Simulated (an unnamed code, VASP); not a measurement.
# SnSe: VASP beside the unnamed code, part 2 of 2

One calculation is typed for both programs; each brings its own data sets. How far apart do they land? The structure shown is the end of the unnamed-code relaxation below.

VASP 6.6.1 and the unnamed code.

So far. Step 3 (VASP: single point, PBE with D3(BJ), pair 1): The run ends at a pressure of 1.04 GPa, with forces up to 0.016 eV/Å.

## (6) VASP: single point, PBE with D3(BJ), pair 2

Level of this step: PBE with D3(BJ); plane waves and PAW (Sn_d, Se) (VASP).

The same cell, functional, mesh and smearing now go to VASP, with its own data sets.

Contents of INCAR:

```
SYSTEM = SnSe
PREC = Accurate
ENCUT = 500
EDIFF = 1E-06
NELM = 120
ISMEAR = -1
SIGMA = 0.02
LREAL = .FALSE.
ALGO = Normal
GGA = PE
IVDW = 12
NBANDS = 49
LORBIT = 11
LWAVE = .FALSE.
LCHARG = .FALSE.
ISIF = 2
LASPH = .TRUE.
GGA_COMPAT = .FALSE.
EFERMI = MIDGAP
KPAR = 2
```

Contents of POSCAR:

```
SnSe
1.0
   11.3343639049      0.0000000000      0.0000000000
    0.0000000000      4.1433057666      0.0000000000
    0.0000000000      0.0000000000      4.2566246640
Sn Se
4 4
Direct
    0.1178096138      0.2500000000      0.0713176608
    0.3821903862      0.7500000000      0.5713176608
    0.6178096138      0.2500000000      0.4286823392
    0.8821903862      0.7500000000      0.9286823392
    0.8590370034      0.2500000000      0.4808234872
    0.6409629966      0.7500000000      0.9808234872
    0.3590370034      0.2500000000      0.0191765128
    0.1409629966      0.7500000000      0.5191765128
```

Contents of KPOINTS:

```
Automatic mesh
0
Gamma
3 7 6
0 0 0
```

The projector-augmented-wave data sets are Sn_d and Se (PBE family, release 64).

Run with:

```bash
$ mpirun -np 2 vasp_std
```

Numbers of over 12 decimals in the logs are rounded to 6 here.

Log:

```text
[... set-up lines as in an earlier step ...]
 entering main loop
       N       E                     dE             d eps       ncg     rms          rms(c)
DAV:   1     0.878866405628E+03    0.87887E+03   -0.36040E+04  3371   0.210E+03
DAV:   2     0.119643967274E+03   -0.75922E+03   -0.73561E+03  3144   0.614E+02
DAV:   3    -0.231099477119E+02   -0.14275E+03   -0.13652E+03  3707   0.207E+02
DAV:   4    -0.329039846181E+02   -0.97940E+01   -0.95960E+01  3696   0.548E+01
[...]
DAV:  11    -0.325735583939E+02   -0.56776E-04   -0.30854E-04  4103   0.960E-02    0.225E-02
DAV:  12    -0.325735414036E+02    0.16990E-04   -0.46762E-05  4076   0.372E-02    0.827E-03
DAV:  13    -0.325735417447E+02   -0.34109E-06   -0.67873E-06  3012   0.919E-03
   1 F= -.35669708E+02 E0= -.35669707E+02  d E =-.239545E-05
```

From OUTCAR (step 6):

```text
 Edisp (eV)   -3.09617

  Total       2.56044     2.53893     2.53623     0.00000    -0.00000     0.00000
  in kB      20.52184    20.34937    20.32774     0.00000    -0.00000     0.00000
  external pressure =       20.40 kB  Pullay stress =        0.00 kB

 POSITION                                       TOTAL-FORCE (eV/Angst)
 -----------------------------------------------------------------------------------
      1.33530      1.03583      0.30357        -0.013961     -0.000000     -0.007476
      4.33188      3.10748      2.43188         0.013961     -0.000000     -0.007476
      7.00248      1.03583      1.82474        -0.013961     -0.000000      0.007476
      9.99907      3.10748      3.95305         0.013961     -0.000000      0.007476
      9.73664      1.03583      2.04669         0.009816      0.000000     -0.008167
      7.26491      3.10748      4.17500        -0.009816      0.000000     -0.008167
      4.06946      1.03583      0.08163         0.009816      0.000000      0.008167
      1.59773      3.10748      2.20994        -0.009816     -0.000000      0.008167
 -----------------------------------------------------------------------------------
    total drift:                                0.000000     -0.000000     -0.000000

  FREE ENERGIE OF THE ION-ELECTRON SYSTEM (eV)
  ---------------------------------------------------
  free  energy   TOTEN  =       -35.6697079016 eV

  energy  without entropy=      -35.6697055062  energy(sigma->0) =      -35.66970670

[... 1 part as in an earlier step ...]

[... 2 further parts left out ...]
[key lines of the parts left out:]
E-fermi :   6.4410
```

The run ends at a pressure of 2.04 GPa, with forces up to 0.016 eV/Å.

## (7) Differences

What differs besides the data sets and the points named for the pairs above, as far as they apply: the data sets hold 120 valence electrons in the unnamed code (on its PAW soft_1 files) and 80 in VASP. Total energies have different zeros and are not compared.

Both answers:

```tsv
quantity	unnamed code	VASP	difference
pressure (GPa)	1.99	2.04	-0.05
gap on the k mesh (eV)	0.344	0.333	+0.011
```

The largest component of a force difference here is 14 meV/Å. A gap on the mesh is an upper bound, since the band edges may lie between its points.

## (8) the unnamed code: relaxation, PBE with D3(BJ)

This run makes the geometry at which the two programs are then compared. The cell compared in this pair holds 217.37 Å³, against 199.90 Å³ for the pair before.

The structure compared here is the end of the unnamed-code relaxation.

Contents of input.yaml:

```yaml
crystal:
  lattice:
    - [11.5118430435, 0.0, 0.0]
    - [0.0, 4.1732449005, 0.0]
    - [0.0, 0.0, 4.3714608798]
  atoms:
    - { symbol: Sn, position: [0.1185930099, 0.25, 0.092559792] }
    - { symbol: Sn, position: [0.3814069901, 0.75, 0.592559792] }
    - { symbol: Sn, position: [0.6185930099, 0.25, 0.407440208] }
    - { symbol: Sn, position: [0.8814069901, 0.75, 0.907440208] }
    - { symbol: Se, position: [0.8572655259, 0.25, 0.477382392] }
    - { symbol: Se, position: [0.6427344741, 0.75, 0.977382392] }
    - { symbol: Se, position: [0.3572655259, 0.25, 0.022617608] }
    - { symbol: Se, position: [0.1427344741, 0.75, 0.522617608] }
kpoints:
  mp_grid: { grid: [3, 7, 6] }
scf:
  occupations: { method: fermi_dirac, width: 0.02 }
hamiltonian:
  xc: pbe
  pseudopotentials: { kind: paw, paw: { folder: soft_1 } }
  dispersion: d3bj
basis:
  ecutwfc: 600
output:
  forces: true
  stress: true
relax:
  f_tol: 0.005
  max_steps: 70
  cell: { stress_tol: 0.02, p_target: -1 }
```

Run with:

```bash
$ dft run input.yaml --threads 4 --pin off --max-ram 10240MiB --backend cpu --events-out ev --progress --plain --runs-dir out
```

Log:

```text
[...]
Crystal: 8 atoms, lattice volume = 210.013 Å³
Basis set: ecut = 600 eV, 6997 PW (Γ), exchange–correlation on 192×72×72 points (8 copies of the dense FFT grid, shifted against one another)
Bands: 72, of which v1, the nominal top of the filled ones, is band 60 counted from 1 (59 counted from 0)
Symmetry: 8 space group operations
[...]
k-points: 32 of 126
[...]
atoms:
    - { symbol: Sn, position: [0.119862, 0.25, 0.103999] }
    - { symbol: Sn, position: [0.380138, 0.75, 0.603999] }
    - { symbol: Sn, position: [0.619862, 0.25, 0.396001] }
    - { symbol: Sn, position: [0.880138, 0.75, 0.896001] }
    - { symbol: Se, position: [0.856229, 0.25, 0.476286] }
    - { symbol: Se, position: [0.643771, 0.75, 0.976286] }
    - { symbol: Se, position: [0.356229, 0.25, 0.023714] }
    - { symbol: Se, position: [0.143771, 0.75, 0.523714] }
[key lines of the parts left out:]
SCF converged after 9 iterations
Free energy (F): -45979.847165 eV
Fermi energy:    8.944280 eV
P = ⅓ Tr σ = -0.9997 GPa (-9.997 kbar)
```

Together with a second run for the bands (not shown), it took 2.1 min on 4 threads of Arm Neoverse V1, shared host.

## (9) VASP: single point, PBE with D3(BJ), pair 3

The same cell, functional, mesh and smearing now go to VASP, with its own data sets.

INCAR is that of step 6.

Contents of POSCAR:

```
SnSe
1.0
   11.6421963302      0.0000000000      0.0000000000
    0.0000000000      4.1918953316      0.0000000000
    0.0000000000      0.0000000000      4.4541269059
Sn Se
4 4
Direct
    0.1198618196      0.2500000000      0.1039989594
    0.3801381804      0.7500000000      0.6039989594
    0.6198618196      0.2500000000      0.3960010406
    0.8801381804      0.7500000000      0.8960010406
    0.8562291782      0.2500000000      0.4762864934
    0.6437708218      0.7500000000      0.9762864934
    0.3562291782      0.2500000000      0.0237135066
    0.1437708218      0.7500000000      0.5237135066
```

KPOINTS is that of step 6.

Run with:

```bash
$ mpirun -np 2 vasp_std
```

Log:

```text
[... set-up lines as in an earlier step ...]
 entering main loop
       N       E                     dE             d eps       ncg     rms          rms(c)
DAV:   1     0.854965552089E+03    0.85497E+03   -0.36226E+04  3384   0.204E+03
DAV:   2     0.112701860760E+03   -0.74226E+03   -0.71917E+03  3144   0.587E+02
DAV:   3    -0.239803130876E+02   -0.13668E+03   -0.13046E+03  3728   0.201E+02
DAV:   4    -0.332880228342E+02   -0.93077E+01   -0.91319E+01  3697   0.532E+01
[...]
DAV:  11    -0.328590237547E+02   -0.69505E-04   -0.27173E-04  4091   0.914E-02    0.201E-02
DAV:  12    -0.328590107548E+02    0.13000E-04   -0.34377E-05  3899   0.314E-02    0.771E-03
DAV:  13    -0.328590111296E+02   -0.37488E-06   -0.63949E-06  3028   0.918E-03
   1 F= -.35706463E+02 E0= -.35706463E+02  d E =-.143781E-08
```

OUTCAR, selected parts (step 9):

```text
 Edisp (eV)   -2.84745

  Total      -1.29640    -1.30891    -1.31728     0.00000     0.00000     0.00000
  in kB      -9.55523    -9.64744    -9.70916     0.00000     0.00000     0.00000
  external pressure =       -9.64 kB  Pullay stress =        0.00 kB

 POSITION                                       TOTAL-FORCE (eV/Angst)
 -----------------------------------------------------------------------------------
      1.39545      1.04797      0.46322        -0.014512     -0.000000     -0.011838
      4.42564      3.14392      2.69029         0.014512      0.000000     -0.011838
      7.21655      1.04797      1.76384        -0.014512      0.000000      0.011838
     10.24674      3.14392      3.99090         0.014512      0.000000      0.011838
      9.96839      1.04797      2.12144         0.008113      0.000000     -0.010539
      7.49491      3.14392      4.34850        -0.008113      0.000000     -0.010539
      4.14729      1.04797      0.10562         0.008113      0.000000      0.010539
      1.67381      3.14392      2.33269        -0.008113     -0.000000      0.010539
 -----------------------------------------------------------------------------------
    total drift:                               -0.000000     -0.000000     -0.000000

  FREE ENERGIE OF THE ION-ELECTRON SYSTEM (eV)
  ---------------------------------------------------
  free  energy   TOTEN  =       -35.7064627574 eV

  energy  without entropy=      -35.7064627560  energy(sigma->0) =      -35.70646276

[... 1 part as in an earlier step ...]

[... 2 further parts left out ...]
[key lines of the parts left out:]
E-fermi :   5.5995
```

The run ends at a pressure of -0.96 GPa, with forces up to 0.019 eV/Å.

## (10) Comparison

What differs besides the data sets and the points named for the pairs above, as far as they apply: the data sets hold 120 valence electrons in the unnamed code (on its PAW soft_1 files) and 80 in VASP. Total energies have different zeros and are not compared.

Both answers:

```tsv
quantity	unnamed code	VASP	difference
pressure (GPa)	-1.00	-0.96	-0.04
gap on the k mesh (eV)	0.662	0.652	+0.010
```

The largest component of a force difference here is 14 meV/Å. A gap on the mesh is an upper bound, since the band edges may lie between its points.

## (11) Results

```
difference in gap on the k mesh (single point, PBE with D3(BJ), pair 1) : 0.011 eV
r.m.s. force difference (single point, PBE with D3(BJ), pair 1)         : 8.9 meV/Å
difference in gap on the k mesh (single point, PBE with D3(BJ), pair 2) : 0.011 eV
r.m.s. force difference (single point, PBE with D3(BJ), pair 2)         : 8.6 meV/Å
difference in gap on the k mesh (single point, PBE with D3(BJ), pair 3) : 0.0097 eV
r.m.s. force difference (single point, PBE with D3(BJ), pair 3)         : 9.3 meV/Å
```

What this shows: The r.m.s. force difference is 9.3 meV/Å (single point, PBE with D3(BJ), pair 3), within the 12 meV/Å picked in this series as the mark of a large difference. The data sets hold unlike numbers of valence electrons (120 in the unnamed code and 80 in VASP), so part of the differences may come from the potentials. How closely two codes agree says nothing of how well the functional describes the real material.

[Lines on the potential files, build, host, timing and source positions are cut from VASP's logs without a mark.]

[Logs are printed without paths, hosts, clocks, repeated set-up lines and the standing remarks that a program may print on its own settings, such as how far it seeks lower states.]

[Hosts, paths, dates, database ids (printed as entryN), source tags and the programs' standing remarks are cut or masked in the printed files.]

[VASP runs that did not converge can be left out without a line of their own.]
